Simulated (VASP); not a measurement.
# HfO2: convergence with the k-mesh and speed settings, part 3 of 4

A convergence test on HfO2: the k-mesh and speed settings. The series runs use r2SCAN. The start is a computed cell from the Materials Project.

VASP 6.6.1; r2SCAN; plane waves and PAW (Hf_pv, O).

Still holding for the runs below: Spin-orbit coupling is off here; with elements this heavy it splits and shifts levels by tenths of an eV or more.

So far. Step 9 (K-mesh: 12 12 8): Against the run before the energy stays within 0.01 meV an atom and the pressure within 0.01 GPa, after 15 cycles in 51 s. Step 11 (Speed settings: KPAR = 1, NCORE = 1): The series starts at -22.8842 eV an atom and 0.46 GPa, after 14 cycles in 14 s.

### 12. Speed settings: KPAR = 1, NCORE = 2

Contents of INCAR:

```
SYSTEM = HfO2
PREC = Accurate
ENCUT = 520
EDIFF = 1E-06
NELM = 100
ISMEAR = -1
SIGMA = 0.05
LREAL = .FALSE.
ALGO = Normal
METAGGA = R2SCAN
LASPH = .TRUE.
NBANDS = 28
LORBIT = 11
LWAVE = .FALSE.
LCHARG = .FALSE.
KPAR = 1
NCORE = 2
ISIF = 2
```

Contents of POSCAR:

```
HfO2
1.0
    3.5580193300      0.0000000000      0.0000000000
    0.0000000000      3.5580193300      0.0000000000
    0.0000000000      0.0000000000      5.1718612100
Hf O
2 4
Direct
    0.5000000000      0.5000000000      0.5000000000
    0.0000000000      0.0000000000      0.0000000000
    0.0000000000      0.5000000000      0.6972078800
    0.5000000000      0.0000000000      0.8027921200
    0.5000000000      0.0000000000      0.3027921200
    0.0000000000      0.5000000000      0.1972078800
```

Contents of KPOINTS:

```
Automatic mesh
0
Gamma
6 6 5
0 0 0
```

Potentials, in the order of the species: Hf_pv and O (PBE family, release 64).

On the command line:

```
> mpirun -np 8 vasp_std
```

Output:

```text
[banner, memory and clock lines left out]
running    8 mpi-ranks, on    1 nodes
[...]
[... a notice as in an earlier step ...]

 LDA part: xc-table for (None), standard interpolation
 POSCAR, INCAR and KPOINTS ok, starting setup
[...]
entering main loop
       N       E                     dE             d eps       ncg     rms          rms(c)
DAV:   1     0.181950679462E+03    0.18195E+03   -0.25955E+04  1680   0.161E+03
DAV:   2    -0.146789278283E+03   -0.32874E+03   -0.31958E+03  2148   0.398E+02
DAV:   3    -0.160913311231E+03   -0.14124E+02   -0.14078E+02  2016   0.766E+01
DAV:   4    -0.161054893086E+03   -0.14158E+00   -0.14148E+00  2248   0.845E+00
[...]
DAV:  13    -0.137305080921E+03    0.62561E-05   -0.35669E-05  2152   0.359E-02    0.571E-02
DAV:  14    -0.137305079688E+03    0.12325E-05   -0.31186E-06  1808   0.118E-02    0.258E-02
DAV:  15    -0.137305079872E+03   -0.18401E-06   -0.12554E-06  1160   0.621E-03
   1 F= -.13730508E+03 E0= -.13730508E+03  d E =-.490235E-10
```

Wall time 12 s (8 MPI ranks of Intel Xeon 6975P-C (Granite Rapids), shared host); peak memory 0.98 GiB.

From OUTCAR (step 12):

```text
  Total        0.2270519      0.2270519      0.0699209      0.0000000      0.0000000      0.0000000
  in kB        5.5561275      5.5561275      1.7110173      0.0000000      0.0000000      0.0000000
  external PRESSURE =       4.2744241 kB  Pullay stress =       0.0000000 kB

 POSITION                                       TOTAL-FORCE (eV/Angst)
 -----------------------------------------------------------------------------------
      1.77901      1.77901      2.58593        -0.000000     -0.000000      0.000000
      0.00000      0.00000      0.00000        -0.000000     -0.000000      0.000000
      0.00000      1.77901      3.60586         0.000000      0.000000     -0.002763
      1.77901      0.00000      4.15193         0.000000     -0.000000      0.002763
      1.77901      0.00000      1.56600        -0.000000     -0.000000      0.002763
      0.00000      1.77901      1.01993         0.000000      0.000000     -0.002763
 -----------------------------------------------------------------------------------
    total drift:                                0.000000      0.000000      0.000000

  FREE ENERGIE OF THE ION-ELECTRON SYSTEM (eV)
  ---------------------------------------------------
  free  energy   TOTEN  =      -137.3050798722 eV

  energy  without entropy=     -137.3050798721  energy(sigma->0) =     -137.30507987

[... 2 parts as in an earlier step ...]

[... 1 further part left out ...]
[key lines of the parts left out:]
E-fermi :   4.2335
```

Against the first of the series the energy stays within 0.01 meV an atom; the pressure moves by -0.03 GPa, after 15 cycles in 12 s.

### 13. Speed settings: KPAR = 1, NCORE = 8

Changes to INCAR since step 12:

```diff
@@ -16,3 +16,3 @@
 KPAR = 1
-NCORE = 2
+NCORE = 8
 ISIF = 2
```

POSCAR is that of step 12.

KPOINTS is that of step 12.

On the command line:

```
> mpirun -np 8 vasp_std
```

Output:

```text
[banner, memory and clock lines left out]
running    8 mpi-ranks, on    1 nodes
[...]
[... a notice as in an earlier step ...]

 [... a notice as in an earlier step ...]

 LDA part: xc-table for (None), standard interpolation
 POSCAR, INCAR and KPOINTS ok, starting setup
[...]
entering main loop
       N       E                     dE             d eps       ncg     rms          rms(c)
[... 3 cycles as in an earlier step ...]
DAV:   4    -0.161054893085E+03   -0.14158E+00   -0.14148E+00  2248   0.845E+00
[... 1 cycle as in an earlier step ...]
DAV:   6    -0.136843111524E+03    0.24213E+02   -0.35476E+01  2016   0.364E+01    0.586E+01
[... 6 cycles as in an earlier step ...]
DAV:  13    -0.137305080921E+03    0.62562E-05   -0.35669E-05  2152   0.359E-02    0.571E-02
[... 1 cycle as in an earlier step ...]
DAV:  15    -0.137305079872E+03   -0.18407E-06   -0.12554E-06  1160   0.621E-03
   1 F= -.13730508E+03 E0= -.13730508E+03  d E =-.490235E-10
```

It took 16 s on 8 MPI ranks; peak memory 0.95 GiB.

Parts of OUTCAR (step 13):

```text
  Total        0.2270519      0.2270519      0.0699210      0.0000000      0.0000000      0.0000000
  in kB        5.5561273      5.5561273      1.7110175      0.0000000      0.0000000      0.0000000
  external PRESSURE =       4.2744240 kB  Pullay stress =       0.0000000 kB

 POSITION                                       TOTAL-FORCE (eV/Angst)
 -----------------------------------------------------------------------------------
      1.77901      1.77901      2.58593        -0.000000      0.000000     -0.000000
      0.00000      0.00000      0.00000         0.000000      0.000000     -0.000000
      0.00000      1.77901      3.60586        -0.000000      0.000000     -0.002763
      1.77901      0.00000      4.15193        -0.000000     -0.000000      0.002763
      1.77901      0.00000      1.56600        -0.000000      0.000000      0.002763
      0.00000      1.77901      1.01993         0.000000     -0.000000     -0.002763
 -----------------------------------------------------------------------------------
    total drift:                                0.000000      0.000000      0.000000

  FREE ENERGIE OF THE ION-ELECTRON SYSTEM (eV)
  ---------------------------------------------------
  free  energy   TOTEN  =      -137.3050798723 eV

  energy  without entropy=     -137.3050798722  energy(sigma->0) =     -137.30507987

[... 2 parts as in an earlier step ...]

[... 1 further part left out ...]
[key lines of the parts left out:]
E-fermi :   4.2335
```

Against the first of the series the energy stays within 0.01 meV an atom; the pressure moves by -0.03 GPa, after 15 cycles in 16 s.

### 14. Speed settings: KPAR = 2, NCORE = 1

Changes to INCAR since step 13:

```diff
@@ -15,4 +15,4 @@
 LCHARG = .FALSE.
-KPAR = 1
-NCORE = 8
+KPAR = 2
+NCORE = 1
 ISIF = 2
```

POSCAR is that of step 13.

KPOINTS is that of step 13.

On the command line:

```
> mpirun -np 8 vasp_std
```

Output:

```text
[banner, memory and clock lines left out]
running    8 mpi-ranks, on    1 nodes
[...]
[... a notice as in an earlier step ...]

 [... a notice as in an earlier step ...]

 LDA part: xc-table for (None), standard interpolation
 POSCAR, INCAR and KPOINTS ok, starting setup
[...]
entering main loop
       N       E                     dE             d eps       ncg     rms          rms(c)
DAV:   1     0.181950679460E+03    0.18195E+03   -0.25955E+04  1680   0.161E+03
[... 12 cycles as in an earlier step ...]
DAV:  14    -0.137305079688E+03    0.12323E-05   -0.31186E-06  1808   0.118E-02    0.258E-02
DAV:  15    -0.137305079872E+03   -0.18383E-06   -0.12554E-06  1160   0.621E-03
   1 F= -.13730508E+03 E0= -.13730508E+03  d E =-.490235E-10
```

Wall time 13 s (8 MPI ranks); peak memory 1.1 GiB; 1.7 min of CPU time.

Parts of OUTCAR (step 14):

```text
  Total        0.2270519      0.2270519      0.0699210      0.0000000      0.0000000      0.0000000
  in kB        5.5561283      5.5561283      1.7110189      0.0000000      0.0000000      0.0000000
  external PRESSURE =       4.2744252 kB  Pullay stress =       0.0000000 kB

 POSITION                                       TOTAL-FORCE (eV/Angst)
 -----------------------------------------------------------------------------------
      1.77901      1.77901      2.58593        -0.000000      0.000000      0.000000
      0.00000      0.00000      0.00000         0.000000      0.000000      0.000000
      0.00000      1.77901      3.60586        -0.000000      0.000000     -0.002763
      1.77901      0.00000      4.15193        -0.000000      0.000000      0.002763
      1.77901      0.00000      1.56600         0.000000      0.000000      0.002763
      0.00000      1.77901      1.01993        -0.000000     -0.000000     -0.002763
 -----------------------------------------------------------------------------------
    total drift:                                0.000000      0.000000      0.000000

  FREE ENERGIE OF THE ION-ELECTRON SYSTEM (eV)
  ---------------------------------------------------
  free  energy   TOTEN  =      -137.3050798721 eV

  energy  without entropy=     -137.3050798720  energy(sigma->0) =     -137.30507987

[... 2 parts as in an earlier step ...]

[... 1 further part left out ...]
[key lines of the parts left out:]
E-fermi :   4.2335
```

Against the first of the series the energy stays within 0.01 meV an atom; the pressure moves by -0.03 GPa, after 15 cycles in 13 s.

### 15. Speed settings: KPAR = 2, NCORE = 4

Changes to INCAR since step 14:

```diff
@@ -16,3 +16,3 @@
 KPAR = 2
-NCORE = 1
+NCORE = 4
 ISIF = 2
```

POSCAR is that of step 14.

KPOINTS is that of step 14.

On the command line:

```
> mpirun -np 8 vasp_std
```

Output:

```text
[... set-up lines as in an earlier step ...]
 entering main loop
       N       E                     dE             d eps       ncg     rms          rms(c)
[... 13 cycles as in an earlier step ...]
DAV:  14    -0.137305079688E+03    0.12324E-05   -0.31186E-06  1808   0.118E-02    0.258E-02
DAV:  15    -0.137305079872E+03   -0.18397E-06   -0.12554E-06  1160   0.621E-03
   1 F= -.13730508E+03 E0= -.13730508E+03  d E =-.490235E-10
```

The job ended after 13 s (8 MPI ranks; peak memory 1.1 GiB; 99 s of CPU time).

Parts of OUTCAR (step 15):

```text
  Total        0.2270519      0.2270519      0.0699210      0.0000000      0.0000000     -0.0000000
  in kB        5.5561277      5.5561277      1.7110185      0.0000000      0.0000000     -0.0000000
  external PRESSURE =       4.2744246 kB  Pullay stress =       0.0000000 kB

 POSITION                                       TOTAL-FORCE (eV/Angst)
 -----------------------------------------------------------------------------------
      1.77901      1.77901      2.58593        -0.000000     -0.000000      0.000000
      0.00000      0.00000      0.00000         0.000000     -0.000000      0.000000
      0.00000      1.77901      3.60586        -0.000000     -0.000000     -0.002763
      1.77901      0.00000      4.15193        -0.000000     -0.000000      0.002763
      1.77901      0.00000      1.56600         0.000000     -0.000000      0.002763
      0.00000      1.77901      1.01993        -0.000000      0.000000     -0.002763
 -----------------------------------------------------------------------------------
    total drift:                                0.000000      0.000000      0.000000

[... 4 parts as in an earlier step ...]

[... 1 further part left out ...]
[key lines of the parts left out:]
E-fermi :   4.2335
```

Against the first of the series the energy stays within 0.01 meV an atom; the pressure moves by -0.03 GPa, after 15 cycles in 13 s.

### 16. Speed settings: KPAR = 8, NCORE = 1

Changes to INCAR since step 15:

```diff
@@ -15,4 +15,4 @@
 LCHARG = .FALSE.
-KPAR = 2
-NCORE = 4
+KPAR = 8
+NCORE = 1
 ISIF = 2
```

POSCAR is that of step 15.

KPOINTS is that of step 15.

On the command line:

```
> mpirun -np 8 vasp_std
```

Output:

```text
[... set-up lines as in an earlier step ...]
 entering main loop
       N       E                     dE             d eps       ncg     rms          rms(c)
DAV:   1     0.181950679461E+03    0.18195E+03   -0.25955E+04  1680   0.161E+03
[... 1 cycle as in an earlier step ...]
DAV:   3    -0.160913311230E+03   -0.14124E+02   -0.14078E+02  2016   0.766E+01
[... 9 cycles as in an earlier step ...]
DAV:  13    -0.137305080920E+03    0.62561E-05   -0.35669E-05  2152   0.359E-02    0.571E-02
[... 1 cycle as in an earlier step ...]
DAV:  15    -0.137305079872E+03   -0.18398E-06   -0.12554E-06  1160   0.621E-03
   1 F= -.13730508E+03 E0= -.13730508E+03  d E =-.490235E-10
```

It took 16 s on 8 MPI ranks; peak memory 1.7 GiB; 2 min of CPU time.

OUTCAR, selected parts (step 16):

```text
  Total        0.2270519      0.2270519      0.0699209      0.0000000      0.0000000     -0.0000000
  in kB        5.5561280      5.5561280      1.7110162      0.0000000      0.0000000     -0.0000000
  external PRESSURE =       4.2744241 kB  Pullay stress =       0.0000000 kB

 POSITION                                       TOTAL-FORCE (eV/Angst)
 -----------------------------------------------------------------------------------
      1.77901      1.77901      2.58593        -0.000000      0.000000      0.000000
      0.00000      0.00000      0.00000         0.000000      0.000000      0.000000
      0.00000      1.77901      3.60586        -0.000000      0.000000     -0.002763
      1.77901      0.00000      4.15193         0.000000      0.000000      0.002763
      1.77901      0.00000      1.56600         0.000000      0.000000      0.002763
      0.00000      1.77901      1.01993        -0.000000      0.000000     -0.002763
 -----------------------------------------------------------------------------------
    total drift:                                0.000000      0.000000      0.000000

[... 4 parts as in an earlier step ...]

[... 1 further part left out ...]
[key lines of the parts left out:]
E-fermi :   4.2335
```

Against the first of the series the energy stays within 0.01 meV an atom; the pressure moves by -0.03 GPa, after 15 cycles in 16 s.

### 17. Speed settings: LREAL = Auto

Changes to INCAR since step 16:

```diff
@@ -7,3 +7,3 @@
 SIGMA = 0.05
-LREAL = .FALSE.
+LREAL = Auto
 ALGO = Normal
@@ -16,3 +16,2 @@
 KPAR = 8
-NCORE = 1
 ISIF = 2
```

POSCAR is that of step 16.

KPOINTS is that of step 16.

On the command line:

```
> mpirun -np 8 vasp_std
```

Output:

```text
[banner, memory and clock lines left out]
running    8 mpi-ranks, on    1 nodes
[...]
[... a notice as in an earlier step ...]

|                                                                             |
|               ----> ADVICE to this user running VASP <----                  |
|                                                                             |
|     You have a (more or less) 'small supercell' and for smaller cells       |
|     it is recommended to use the reciprocal-space projection scheme!        |
|     The real-space optimization is not efficient for small cells and it     |
|     is also less accurate ...                                               |
|     Therefore, set LREAL=.FALSE. in the INCAR file.                         |
|                                                                             |

 [... a notice as in an earlier step ...]

 LDA part: xc-table for (None), standard interpolation
 POSCAR, INCAR and KPOINTS ok, starting setup
[...]
entering main loop
       N       E                     dE             d eps       ncg     rms          rms(c)
DAV:   1     0.181948442463E+03    0.18195E+03   -0.25955E+04  1680   0.161E+03
DAV:   2    -0.146792101730E+03   -0.32874E+03   -0.31958E+03  2148   0.398E+02
DAV:   3    -0.160916030221E+03   -0.14124E+02   -0.14078E+02  2016   0.766E+01
DAV:   4    -0.161057612230E+03   -0.14158E+00   -0.14148E+00  2248   0.845E+00
[...]
DAV:  13    -0.137307693989E+03    0.62646E-05   -0.35684E-05  2152   0.359E-02    0.571E-02
DAV:  14    -0.137307692756E+03    0.12327E-05   -0.31196E-06  1808   0.118E-02    0.258E-02
DAV:  15    -0.137307692940E+03   -0.18424E-06   -0.12552E-06  1160   0.621E-03
   1 F= -.13730769E+03 E0= -.13730769E+03  d E =-.490488E-10
```

It took 18 s on 8 MPI ranks; peak memory 1.6 GiB; 2.4 min of CPU time.

Parts of OUTCAR (step 17):

```text
  Total        0.2148976      0.2148976      0.0394541      0.0000000      0.0000000      0.0000000
  in kB        5.2587035      5.2587035      0.9654718      0.0000000      0.0000000      0.0000000
  external PRESSURE =       3.8276263 kB  Pullay stress =       0.0000000 kB

 POSITION                                       TOTAL-FORCE (eV/Angst)
 -----------------------------------------------------------------------------------
      1.77901      1.77901      2.58593         0.000000      0.000000     -0.000000
      0.00000      0.00000      0.00000         0.000000      0.000000     -0.000000
      0.00000      1.77901      3.60586        -0.000000      0.000000      0.001561
      1.77901      0.00000      4.15193         0.000000      0.000000     -0.001561
      1.77901      0.00000      1.56600        -0.000000      0.000000     -0.001561
      0.00000      1.77901      1.01993         0.000000      0.000000      0.001561
 -----------------------------------------------------------------------------------
    total drift:                                0.000000      0.000000      0.000000

  FREE ENERGIE OF THE ION-ELECTRON SYSTEM (eV)
  ---------------------------------------------------
  free  energy   TOTEN  =      -137.3076929405 eV

  energy  without entropy=     -137.3076929404  energy(sigma->0) =     -137.30769294

[... 2 parts as in an earlier step ...]

[... 1 further part left out ...]
[key lines of the parts left out:]
E-fermi :   4.2334
```

Against the first of the series the energy moves by -0.44 meV an atom and the pressure by -0.08 GPa, after 15 cycles in 18 s.

### 18. Speed settings: NSIM = 1

Changes to INCAR since step 17:

```diff
@@ -7,3 +7,3 @@
 SIGMA = 0.05
-LREAL = Auto
+LREAL = .FALSE.
 ALGO = Normal
@@ -17 +17,2 @@
 ISIF = 2
+NSIM = 1
```

POSCAR is that of step 17.

KPOINTS is that of step 17.

On the command line:

```
> mpirun -np 8 vasp_std
```

Output:

```text
[... set-up lines as in an earlier step ...]
 entering main loop
       N       E                     dE             d eps       ncg     rms          rms(c)
DAV:   1     0.227029361017E+03    0.22703E+03   -0.25080E+04  1692   0.161E+03
DAV:   2    -0.137982868401E+03   -0.36501E+03   -0.34880E+03  2004   0.435E+02
DAV:   3    -0.160670720468E+03   -0.22688E+02   -0.22532E+02  1986   0.971E+01
DAV:   4    -0.161048336764E+03   -0.37762E+00   -0.37642E+00  1980   0.133E+01
[...]
DAV:  13    -0.137305085031E+03   -0.27233E-05   -0.15882E-05  1968   0.299E-02    0.680E-02
DAV:  14    -0.137305079719E+03    0.53120E-05   -0.19405E-05  1752   0.243E-02    0.272E-02
DAV:  15    -0.137305079830E+03   -0.11148E-06   -0.10853E-06  1002   0.718E-03
   1 F= -.13730508E+03 E0= -.13730508E+03  d E =-.131272E-10
```

Wall time 15 s (8 MPI ranks); peak memory 1.6 GiB; 1.9 min of CPU time.

Parts of OUTCAR (step 18):

```text
  Total        0.2376916      0.2376916      0.0805436      0.0000000      0.0000000     -0.0000000
  in kB        5.8164890      5.8164890      1.9709607      0.0000000      0.0000000     -0.0000000
  external PRESSURE =       4.5346463 kB  Pullay stress =       0.0000000 kB

 POSITION                                       TOTAL-FORCE (eV/Angst)
 -----------------------------------------------------------------------------------
      1.77901      1.77901      2.58593        -0.000000      0.000000      0.000000
      0.00000      0.00000      0.00000         0.000000      0.000000      0.000000
      0.00000      1.77901      3.60586         0.000000     -0.000000     -0.002759
      1.77901      0.00000      4.15193        -0.000000      0.000000      0.002759
      1.77901      0.00000      1.56600         0.000000      0.000000      0.002759
      0.00000      1.77901      1.01993         0.000000      0.000000     -0.002759
 -----------------------------------------------------------------------------------
    total drift:                                0.000000      0.000000      0.000000

  FREE ENERGIE OF THE ION-ELECTRON SYSTEM (eV)
  ---------------------------------------------------
  free  energy   TOTEN  =      -137.3050798302 eV

  energy  without entropy=     -137.3050798302  energy(sigma->0) =     -137.30507983

[... 2 parts as in an earlier step ...]

[... 1 further part left out ...]
[key lines of the parts left out:]
E-fermi :   4.3018
```

Against the first of the series the energy stays within 0.01 meV an atom and the pressure within 0.01 GPa, after 15 cycles in 15 s.

[end of part 3 of 4]

[Lines on the potential files, build, host, timing and source positions are cut from VASP's logs without a mark.]

[Logs are printed without paths, hosts, clocks, repeated set-up lines and the standing remarks that a program may print on its own settings, such as how far it seeks lower states.]

[Hosts, paths, dates, database ids (printed as entryN), source tags and the programs' standing remarks are cut or masked in the printed files.]

[A measured line is paired with the nearest computed mode of its activity, which favours agreement.]

[In band tables of VASP the shares of atoms and orbitals are scaled to a sum of 1 inside the atoms' spheres.]
